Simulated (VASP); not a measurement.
# NbRu3 (Pm-3m) in VASP: single point with r2SCAN+D3(BJ)

Aim: the single point of NbRu3 with r2SCAN+D3(BJ).

All numbers are computed with VASP 6.6.1; they aren't measurements. Logs are shortened: lines on timing, memory, paths and dates and some standing lists are left out, and cuts for length are marked.

### 1 The cell of the first run

Symmetry: Pm-3m, No. 221, cubic system. The conventional cell has a = 3.880 Å, b = 3.880 Å, c = 3.880 Å, α = 90.00°, β = 90.00°, γ = 90.00°. Within 3.6 Å of Nb (site symmetry m-3m) lie 12 Ru at 2.74 Å. Ru (site symmetry 4/mmm) has 4 Nb at 2.74 Å and 8 Ru at 2.74 Å within 3.6 Å.

### 2 Single point, r2SCAN+D3(BJ)

The input, POSCAR:

```
NbRu3
1.0
    3.8800000000      0.0000000000      0.0000000000
    0.0000000000      3.8800000000      0.0000000000
    0.0000000000      0.0000000000      3.8800000000
Nb Ru
1 3
Direct
    0.0000000000      0.0000000000      0.0000000000
    0.0000000000      0.5000000000      0.5000000000
    0.5000000000      0.0000000000      0.5000000000
    0.5000000000      0.5000000000      0.0000000000
```

The input, INCAR.step1:

```
SYSTEM = NbRu3
PREC     = Accurate       ! precision mode
ENCUT    = 520            ! plane-wave cutoff, eV
ISMEAR   = -1             ! smearing method
SIGMA    = 0.05           ! smearing width, eV
LREAL    = .FALSE.        ! projectors in reciprocal space
LASPH    = .TRUE.         ! aspherical terms in the spheres
NELM     = 60             ! most SCF steps
NBANDS   = 36             ! bands
GGA      = PE             ! functional
ALGO     = Normal         ! electronic algorithm
EDIFF    = 1E-4           ! SCF threshold, eV
LWAVE    = .TRUE.         ! write WAVECAR
LCHARG   = .FALSE.        ! write CHGCAR
```

The input, INCAR.step2:

```
SYSTEM = NbRu3
PREC     = Accurate       ! precision mode
ENCUT    = 520            ! plane-wave cutoff, eV
EDIFF    = 1E-6           ! SCF threshold, eV
ISMEAR   = -1             ! smearing method
SIGMA    = 0.05           ! smearing width, eV
LREAL    = .FALSE.        ! projectors in reciprocal space
LASPH    = .TRUE.         ! aspherical terms in the spheres
NELM     = 60             ! most SCF steps
ALGO     = Normal         ! electronic algorithm
ISIF     = 2              ! what is computed and relaxed
LWAVE    = .FALSE.        ! write WAVECAR
LCHARG   = .TRUE.         ! write CHGCAR
METAGGA  = R2SCAN         ! meta-GGA
LMIXTAU  = .TRUE.       
IVDW     = 12             ! dispersion correction
VDW_S6   = 1.0          
VDW_S8   = 0.78981345   
VDW_A1   = 0.49484001   
VDW_A2   = 5.73083694   
LELF     = .TRUE.         ! ELF
LVHAR    = .TRUE.       
NBANDS   = 36             ! bands
ISTART   = 1
```

The input, KPOINTS:

```
regular mesh
0
G
  6 6 6
  0 0 0
```

Potentials or basis: VASP PAW PBE potentials, release 64 (Nb_sv, Ru_pv).

Started as:

```console
$ cat potpaw_PBE.64/Nb_sv/POTCAR potpaw_PBE.64/Ru_pv/POTCAR > POTCAR
$ cp INCAR.step1 INCAR
$ mpirun -np 1 vasp_std > vasp.out
$ cp INCAR.step2 INCAR
$ mpirun -np 1 vasp_std > vasp.out
```

OUTCAR:

```text
SYSTEM = NbRu3
   PREC = Accurate
   ENCUT = 520
   EDIFF = 1E-6
   ISMEAR = -1
   LREAL = .FALSE.
   LASPH = .TRUE.
   NELM = 60
   ISIF = 2
   METAGGA = R2SCAN
   IVDW = 12
   ISTART = 1
 IVDW          = 12

 ion  position               nearest neighbor table
   1  0.000  0.000  0.000-   2 2.74   3 2.74   4 2.74   2 2.74   3 2.74   2 2.74   4 2.74   2 2.74
                             3 2.74   4 2.74   3 2.74   4 2.74
   2  0.000  0.500  0.500-   1 2.74   3 2.74   4 2.74   1 2.74   4 2.74   1 2.74   3 2.74   1 2.74
                             3 2.74   4 2.74   4 2.74   3 2.74
   3  0.500  0.000  0.500-   1 2.74   2 2.74   4 2.74   1 2.74   4 2.74   2 2.74   4 2.74   4 2.74
                             1 2.74   2 2.74   1 2.74   2 2.74
   4  0.500  0.500  0.000-   1 2.74   2 2.74   3 2.74   2 2.74   3 2.74   1 2.74   3 2.74   3 2.74
                             1 2.74   2 2.74   2 2.74   1 2.74

  LATTYP: Found a simple cubic cell.
 ALAT       =     3.8800000000

  Lattice vectors:

 A1 = (   3.8800000000,   0.0000000000,   0.0000000000)
 A2 = (   0.0000000000,   3.8800000000,   0.0000000000)
 A3 = (   0.0000000000,   0.0000000000,   3.8800000000)

Analysis of symmetry for initial positions (statically):
=====================================================================
 Subroutine PRICEL returns:
 Original cell was already a primitive cell.

 Routine SETGRP: Setting up the symmetry group for a
 simple cubic supercell.

 Subroutine GETGRP returns: Found 48 space group operations
 (whereof 48 operations were pure point group operations)
 out of a pool of 48 trial point group operations.

The static configuration has the point symmetry O_h .

Analysis of symmetry for dynamics (positions and initial velocities):
=====================================================================
 Subroutine PRICEL returns:
 Original cell was already a primitive cell.

 Routine SETGRP: Setting up the symmetry group for a
 simple cubic supercell.

 Subroutine GETGRP returns: Found 48 space group operations
 (whereof 48 operations were pure point group operations)
 out of a pool of 48 trial point group operations.

The dynamic configuration has the point symmetry O_h .

 Subroutine INISYM returns: Found 48 space group operations
 (whereof 48 operations are pure point group operations),
 and found     1 'primitive' translations

----------------------------------------------------------------------------------------

                                     Primitive cell

  volume of cell :      58.4111

  direct lattice vectors                    reciprocal lattice vectors
     3.880000000  0.000000000  0.000000000     0.257731959  0.000000000  0.000000000
     0.000000000  3.880000000  0.000000000     0.000000000  0.257731959  0.000000000
     0.000000000  0.000000000  3.880000000     0.000000000  0.000000000  0.257731959

  length of vectors
     3.880000000  3.880000000  3.880000000     0.257731959  0.257731959  0.257731959

  position of ions in fractional coordinates (direct lattice)
     0.000000000  0.000000000  0.000000000
     0.000000000  0.500000000  0.500000000
     0.500000000  0.000000000  0.500000000
     0.500000000  0.500000000  0.000000000

  ion indices of the primitive-cell ions
   primitive index   ion index
                 1           1
                 2           2
                 3           3
                 4           4

----------------------------------------------------------------------------------------

 KPOINTS: regular mesh

Automatic generation of k-mesh.
 Grid dimensions read from file:
 generate k-points for:    6    6    6

 Generating k-lattice:

  Cartesian coordinates                     Fractional coordinates (reciprocal lattice)
     0.042955326  0.000000000  0.000000000     0.166666667  0.000000000  0.000000000
     0.000000000  0.042955326  0.000000000     0.000000000  0.166666667  0.000000000
     0.000000000  0.000000000  0.042955326     0.000000000  0.000000000  0.166666667

  Length of vectors
     0.042955326  0.042955326  0.042955326

  Shift w.r.t. Gamma in fractional coordinates (k-lattice)
     0.000000000  0.000000000  0.000000000

 Subroutine IBZKPT returns following result:
 ===========================================

 Found     20 irreducible k-points:

 Following reciprocal coordinates:
            Coordinates               Weight
  0.000000  0.000000  0.000000      1.000000
  0.166667  0.000000  0.000000      6.000000
  0.333333  0.000000  0.000000      6.000000
  0.500000  0.000000  0.000000      3.000000
  0.166667  0.166667  0.000000     12.000000
  0.333333  0.166667  0.000000     24.000000
[... 12 lines left out ...]
  0.500000  0.500000  0.333333      6.000000
  0.500000  0.500000  0.500000      1.000000
   k-points           NKPTS =     20   k-points in BZ     NKDIM =     20   number of bands    NBANDS=     36
   number of dos      NEDOS =    301   number of ions     NIONS =      4
   total plane-waves  NPLWV =  27000
   dimension x,y,z NGX =    30 NGY =   30 NGZ =   30
   dimension x,y,z NGXF=    60 NGYF=   60 NGZF=   60
   ions per type =               1   3
   NGX,Y,Z   is equivalent  to a cutoff of  12.85, 12.85, 12.85 a.u.
   NGXF,Y,Z  is equivalent  to a cutoff of  25.71, 25.71, 25.71 a.u.
 SYSTEM =  NbRu3
   PREC   = accura    normal or accurate (medium, high low for compatibility)
   ISTART =      1    job   : 0-new  1-cont  2-samecut
   ICHARG =      0    charge: 1-file 2-atom 10-const
   ISPIN  =      1    spin polarized calculation?
   LNONCOLLINEAR =      F non collinear calculations
   LSORBIT =      F    spin-orbit coupling
   LASPH  =      T    aspherical Exc in radial PAW
   ENCUT  =  520.0 eV  38.22 Ry    6.18 a.u.   7.21  7.21  7.21*2*pi/ulx,y,z
   NELM   =     60;   NELMIN=  2; NELMDL=  0     # of ELM steps
   EDIFF  = 0.1E-05   stopping-criterion for ELM
   LREAL  =      F    real-space projection
[... 7 lines left out ...]
   TEBEG  =    0.0;   TEEND  =   0.0 temperature during run
   PSTRESS=    0.0 pullay stress
   NELECT =      55.0000    total number of electrons
   NUPDOWN=      -1.0000    fix difference up-down
   EMIN   =  10.00;   EMAX   =-10.00  energy-range for DOS
   EFERMI =   0.00;   METHOD = LEGACY
   ISMEAR =    -1;   SIGMA  =   0.05  broadening in eV -4-tet -1-fermi 0-gaus
   EFERMI_NEDOS =   21; number of points for ismear=-14 and -15
   IALGO  =     38    algorithm
   IMIX   =      4    mixing-type and parameters
     AMIX     =   0.40;   BMIX     =  1.00
     AMIX_MAG =   1.60;   BMIX_MAG =  1.00
  volume/ion in A,a.u.               =      14.60        98.54
  Fermi-wavevector in a.u.,A,eV,Ry     =   1.604590  3.032235 35.031031  2.574708
  Thomas-Fermi vector in A             =   2.701070
   LORBIT       =      0    0 simple, 1 ext, 2 COOP (PROOUT), +10 PAW based schemes
   METAGGA = R2SCAN    functional components
   LHFCALC =     F    Hartree Fock is set to
   AEXX    =    0.0000 exact exchange contribution
   IVDW    =    12    specifies the selected vdW correction
   LEPSILON=     F    determine dielectric tensor
   LRPA    =     F    only Hartree local field effects (RPA)
 non-spin polarized calculation
  energy-cutoff  :      520.00
  volume of cell :       58.41
 maximum number of plane-waves:      1596
 NGX is ok and might be reduce to    30
   NGX = 15   NGY = 15   NGZ = 15

 number of electron      55.0000008 magnetization

 Free energy of the ion-electron system (eV)
  ---------------------------------------------------
  ext. energy  EPLUGINS =         0.00000000
  ---------------------------------------------------
  free energy    TOTEN  =      -101.72776966 eV

  energy without entropy =     -101.68192369  energy(sigma->0) =     -101.70484667

 E-fermi :  12.1471     XC(G=0): -14.8971

 val. band max:       12.1440813396   @ k =   0.1667   0.1667   0.0000
 cond. band min:      12.1806616989   @ k =   0.3333   0.1667   0.1667
 fundamental gap:      0.0365803593
 Fermi energy:        12.1471148605

 k-point     1 :       0.0000    0.0000    0.0000
  band No.  band energies     occupation
      1     -44.5008      2.00000
      2     -32.0060      2.00000
      3     -32.0060      2.00000
      4     -32.0060      2.00000
      5     -31.5884      2.00000
      6     -31.5884      2.00000
[... 28 lines left out ...]
     35      16.9696      0.00000
     36      16.9696      0.00000

 k-point     2 :       0.1667    0.0000    0.0000
  band No.  band energies     occupation
      1     -44.5013      2.00000
      2     -31.9819      2.00000
      3     -31.9819      2.00000
      4     -31.9655      2.00000
      5     -31.5968      2.00000
      6     -31.5968      2.00000
[... 28 lines left out ...]
     35      16.9431      0.00000
     36      18.7266      0.00000

 k-point     3 :       0.3333    0.0000    0.0000
  band No.  band energies     occupation
      1     -44.5022      2.00000
      2     -31.9239      2.00000
      3     -31.9239      2.00000
      4     -31.8543      2.00000
      5     -31.6251      2.00000
      6     -31.6251      2.00000
[... 28 lines left out ...]
     35      16.8990      0.00000
     36      21.1626      0.00000

 k-point     4 :       0.5000    0.0000    0.0000
  band No.  band energies     occupation
      1     -44.5026      2.00000
      2     -31.8857      2.00000
      3     -31.8857      2.00000
      4     -31.7027      2.00000
      5     -31.6987      2.00000
      6     -31.6501      2.00000
[... 28 lines left out ...]
     35      16.8805      0.00000
     36      21.2524      0.00000

 k-point     5 :       0.1667    0.1667    0.0000
  band No.  band energies     occupation
      1     -44.5015      2.00000
      2     -31.9911      2.00000
      3     -31.9574      2.00000
      4     -31.9026      2.00000
      5     -31.6433      2.00000
      6     -31.6025      2.00000
[... 499 lines left out ...]
 k-point    18 :       0.5000    0.3333    0.3333
  band No.  band energies     occupation
      1     -44.4979      2.00000
      2     -32.1391      2.00000
      3     -31.8981      2.00000
      4     -31.8949      2.00000
      5     -31.8639      2.00000
      6     -31.5321      2.00000
[... 28 lines left out ...]
     35      15.9822      0.00000
     36      17.7083      0.00000

 k-point    19 :       0.5000    0.5000    0.3333
  band No.  band energies     occupation
      1     -44.4968      2.00000
      2     -32.1759      2.00000
      3     -31.9343      2.00000
      4     -31.9021      2.00000
      5     -31.9021      2.00000
      6     -31.4777      2.00000
[... 28 lines left out ...]
     35      15.7078      0.00000
     36      16.8090      0.00000

 k-point    20 :       0.5000    0.5000    0.5000
  band No.  band energies     occupation
      1     -44.4954      2.00000
      2     -32.2215      2.00000
      3     -31.9410      2.00000
      4     -31.9410      2.00000
      5     -31.9410      2.00000
      6     -31.4307      2.00000
[... 28 lines left out ...]
     35      15.7143      0.00000
     36      16.1290      0.00000

------------------------ aborting loop because EDIFF is reached ----------------------------------------

 Edisp (eV)   -1.22983

 E8    (eV) :    -0.4557

  FORCE on cell =-STRESS in cart. coord.  units (eV):
  Direction    XX          YY          ZZ          XY          YZ          ZX
  --------------------------------------------------------------------------------------
  -------------------------------------------------------------------------------------
  Total      -1.60950    -1.60950    -1.60950    -0.00000    -0.00000     0.00000
  in kB     -44.14756   -44.14756   -44.14756    -0.00000    -0.00000     0.00000
  external pressure =      -44.15 kB  Pullay stress =        0.00 kB

 VOLUME and BASIS-vectors are now :
 -----------------------------------------------------------------------------
  energy-cutoff  :      520.00
  volume of cell :       58.41
      direct lattice vectors                 reciprocal lattice vectors
     3.880000000  0.000000000  0.000000000     0.257731959  0.000000000  0.000000000
     0.000000000  3.880000000  0.000000000     0.000000000  0.257731959  0.000000000
     0.000000000  0.000000000  3.880000000     0.000000000  0.000000000  0.257731959

 POSITION                                       TOTAL-FORCE (eV/Angst)
 -----------------------------------------------------------------------------------
      0.00000      0.00000      0.00000         0.000000      0.000000      0.000000
      0.00000      1.94000      1.94000         0.000000      0.000000      0.000000
      1.94000      0.00000      1.94000         0.000000      0.000000      0.000000
      1.94000      1.94000      0.00000         0.000000      0.000000      0.000000
 -----------------------------------------------------------------------------------
    total drift:                                0.000000      0.000000     -0.000000

  FREE ENERGIE OF THE ION-ELECTRON SYSTEM (eV)
  ---------------------------------------------------
  free  energy   TOTEN  =      -102.9576027259 eV

  energy  without entropy=     -102.9117567605  energy(sigma->0) =     -102.93467974
```

Wall time 71 s (1 thread of Intel Xeon 6975P-C (Granite Rapids), shared host); peak memory 0.19 GiB.

What came out:

```yaml
Free_energy: -102.9576 eV
Pressure: -4.4 GPa
Dispersion_energy_per_atom: -0.307 eV
```

Caveat: three body term missing; the PAW data sets were made with another functional, which shifts forces and pressure a little; pairwise dispersion overbinds metals, which lowers pressure and volume.
